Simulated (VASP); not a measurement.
# The defect V_F in a supercell of BaLiF3 (Pm-3m), part 10 of 10

Wanted: what the defect V_F costs in BaLiF3 (Pm-3m) and how the lattice relaxes round it. The start is a computed cell from the Materials Project.

VASP 6.6.1, plane waves and PAW; the level of theory is named at each step.

So far. Step 8 (Relaxing the defect, charge -1): The run ended after 8 ionic steps, 0.206 eV below its first step, once the forces on the free atoms met EDIFFG = -0.03. Step 8 (Relaxing the defect, charge -1): The 2 first neighbours (Li) lie 1.99 Å from the site in the perfect crystal and 1.98 Å on average after the relaxation (-0.6 %).

### Step 10. Relaxing the defect, charge 1 (continued)

Level of this step: PBEsol; plane waves and PAW (Ba_sv, Li, F) (VASP).

OUTCAR, selected parts (step 10):

```text
  Total      -60.1899512    -56.8749366    -56.8717453      0.2805627      0.2826640      0.2886649
  in kB      -95.6715613    -90.4023657    -90.3972931      0.4459527      0.4492927      0.4588311
  external PRESSURE =     -92.1570733 kB  Pullay stress =       0.0000000 kB

 POSITION                                       TOTAL-FORCE (eV/Angst)
 -----------------------------------------------------------------------------------
      7.95799      0.02302      7.93536        -0.001794      0.007256     -0.003668
      3.99791      3.99031      3.96897        -0.015112     -0.010730      0.005130
     11.92043      3.98850      7.96638         0.010724     -0.005219     -0.004071
      7.95792      7.87566      3.89569        -0.000563     -0.001502     -0.002744
      3.99641      7.95046     11.92750        -0.013259      0.007359      0.005409
      7.95828      3.95973      7.93719        -0.002485     -0.010819     -0.008868
      7.95868      3.95840      4.00094        -0.001523     -0.007776      0.004375
     11.95550      7.94988      7.96632        -0.015006      0.004228     -0.005100
      7.95743      4.06157     11.85456         0.000757      0.004084     -0.003751
      3.96239      7.95023      7.96619         0.011068      0.005991     -0.004637
     11.91888      7.94967     11.92724         0.016211      0.006419      0.004702
      7.95885     12.02011      8.03919        -0.003156      0.003679      0.007361
      3.99556      3.98896      7.96688        -0.009004     -0.004217     -0.005230
      7.95751      7.98141     11.95685        -0.000346      0.005960      0.007798
[...]
-----------------------------------------------------------------------------------
    total drift:                               -0.003906      0.006240     -0.003528

  FREE ENERGIE OF THE ION-ELECTRON SYSTEM (eV)
  ---------------------------------------------------
  free  energy   TOTEN  =      -436.2792145036 eV

  energy  without entropy=     -436.2792145036  energy(sigma->0) =     -436.27921450

[... 2 parts as in an earlier step ...]

[... 2 further parts left out ...]
[key lines of the parts left out:]
E-fermi :  -0.3556
```

Step by step:

| step | energy less that of the first step (eV) | largest force (eV/Å) |
| --- | --- | --- |
| 1 | 0.0000 | 1.5138 |
| 2 | -0.5769 | 1.0559 |
| 3 | -0.8801 | 0.3892 |
| 4 | -0.8807 | 0.3662 |
| 5 | -0.9477 | 0.2408 |
| 6 | -1.0018 | 0.0939 |
| 7 | -1.0025 | 0.1126 |
| 8 | -1.0159 | 0.0670 |
| 9 | -1.0210 | 0.0743 |
| 10 | -1.0263 | 0.0539 |
| 11 | -1.0288 | 0.0701 |
| 12 | -1.0327 | 0.0335 |
| 13 | -1.0332 | 0.0352 |
| 14 | -1.0347 | 0.0214 |

The atoms that moved most (Å):

| atom | dx | dy | dz | length |
| --- | --- | --- | --- | --- |
| Li20 | 0.179 | -0.006 | -0.055 | 0.187 |
| F56 | -0.178 | 0.044 | -0.002 | 0.183 |
| Li27 | -0.173 | -0.023 | -0.022 | 0.176 |
| F76 | -0.151 | 0.020 | -0.012 | 0.153 |
| F36 | -0.138 | -0.011 | 0.054 | 0.149 |
| F67 | 0.105 | -0.082 | 0.057 | 0.145 |
| F64 | 0.137 | 0.002 | 0.035 | 0.142 |
| F66 | 0.123 | 0.056 | 0.023 | 0.137 |

The run ended after 14 ionic steps, 1.035 eV below its first step, once the forces on the free atoms met EDIFFG = -0.03.

The 2 first neighbours (Li) lie 1.99 Å from the site in the perfect crystal and 2.15 Å on average after the relaxation (+8.3 %).

### Step 11. Side by side

Times are for 1 × NVIDIA H100 80GB HBM3, 81559 MiB with 1 MPI rank of AMD EPYC 7R13 (Zen 3), card shared with another run, shared host. The series side by side:

| no. | charge | electrons | time | memory (GiB) |
| --- | --- | --- | --- | --- |
| 1 | -1 | 506 | 2 min | 1.9 |
| 2 | 0 | 505 | 3.8 min | 2.0 |
| 3 | 1 | 504 | 3.2 min | 1.9 |

### Step 12. Putting the energies together

This step: point defect, PBEsol; plane waves and PAW (VASP 6.6.1).

This step runs nothing: it gathers the runs above.

Numbers from this step:

* formation energy of the neutral defect: 6.417 eV
* gap of the perfect supercell, on its mesh: 6.521 eV
* dielectric constant in the correction: 13.90

Formation energies (F from its element), with the Fermi level at the valence top and at the conduction bottom (gap 6.52 eV):

| charge | at valence top (eV) | at conduction bottom (eV) | correction included (eV) |
| --- | --- | --- | --- |
| 0 | 6.42 | 6.42 | 0.00 |
| −1 | 12.64 | 6.12 | 0.10 |
| +1 | 0.89 | 7.41 | 0.10 |

(Fermi level (eV), lowest formation energy (eV)): (0.00, 0.89), (0.59, 1.48), (1.18, 2.07), (1.78, 2.66), (2.37, 3.26), (2.96, 3.85), (3.56, 4.45), (4.15, 5.04), (4.74, 5.63), (5.34, 6.22), (5.93, 6.42), (6.52, 6.12)

Levels and occupations at the first k-point; a full level shows 1, which is two electrons in a run without spin and one in a spin channel. Single-particle levels, in eV, zero at the valence-band top of the host:

|  | conduction bottom | valence top |
| --- | --- | --- |
| q = 0 | 6.52 | 0.00 |
| q = -1 | 6.52 | 0.00 |
| q = +1 | 6.52 | 0.00 |

|  | spin | occupation | energy (eV) |
| --- | --- | --- | --- |
| q = 0 | up | 1 | 5.39 |
| q = -1 |  | 1 | 5.99 |

The formation energy is the energy of the relaxed defect cell less that of the perfect cell, with each removed atom booked to its reference and each added atom taken from it. For charge q, q times the Fermi level (the perfect cell's valence-band top plus E_F) and an image-charge term are added.

References, in eV an atom: F -1.908 (F2 molecule). They were run at the supercell's cutoff and functional, without U, and count both elements from their own phases.

By charge state:

| charge | formation energy, Fermi level at the valence-band top (eV) | of which image charge (eV) | shift of the far core potentials (eV) | moment (μB) | largest move from the displaced start (Å) |
| --- | --- | --- | --- | --- | --- |
| -1 | 12.643 | 0.103 | -0.093 | no spin | 0.11 |
| 0 | 6.417 | 0.000 | -0.054 | 1.00 | 0.09 |
| +1 | 0.887 | 0.103 | -0.030 | no spin | 0.19 |

The image-charge term is the point-charge Madelung energy over a dielectric constant of 13.90 (electrons and ions), scaled by 1 − (1 − 1/ε)/3. The potential shift aligns the single-particle levels and is not added to the energies; levels within 0.4 eV of an edge, or in cells whose shift exceeds 0.2 eV, are left out, since at this cell size they may be band states; some may be the defect's own.

Levels between neighbouring charges run, above the valence-band top: (0/-1) at 6.23 eV and (+1/0) at 5.53 eV. The gap of the perfect cell on its mesh is 6.52 eV; a level outside it means that one of its two charges is never the lower one for a Fermi level in the gap.

### Step 13. Results

* formation energy at charge -1: 12.643 eV
* formation energy at charge 0: 6.417 eV
* formation energy at charge +1: 0.887 eV
* gap of the perfect supercell, on its mesh: 6.52 eV

In words: The defect V_F costs 12.64 eV at charge -1, 6.42 eV at charge 0 and 0.89 eV at charge +1 with the Fermi level at the valence-band top, with every exchanged atom at the energy of its element. At charge 0: The 2 first neighbours (Li) lie 1.99 Å from the site in the perfect crystal and 2.07 Å on average after the relaxation (+3.9 %). At charge -1: The 2 first neighbours (Li) lie 1.99 Å from the site in the perfect crystal and 1.98 Å on average after the relaxation (-0.6 %). At charge +1: The 2 first neighbours (Li) lie 1.99 Å from the site in the perfect crystal and 2.15 Å on average after the relaxation (+8.3 %). With the Fermi level at the valence-band top the lowest of the charge states run is +1, and at the conduction-band bottom -1. Semilocal functionals make the gap too small, so transition levels near the band edges are uncertain. The supercell of 80 atoms is small and sampled at the zone centre alone, so interactions between images remain.

[Lines on the potential files, build, host, timing and source positions are cut from VASP's logs without a mark.]

[Logs are printed without paths, hosts, clocks, repeated set-up lines and the standing remarks that a program may print on its own settings, such as how far it seeks lower states.]

[Hosts, paths, dates, database ids (printed as entryN), source tags and the programs' standing remarks are cut or masked in the printed files.]

[In band tables of VASP the shares of atoms and orbitals are scaled to a sum of 1 inside the atoms' spheres.]

[Runs that stopped without an error message from VASP are left out.]
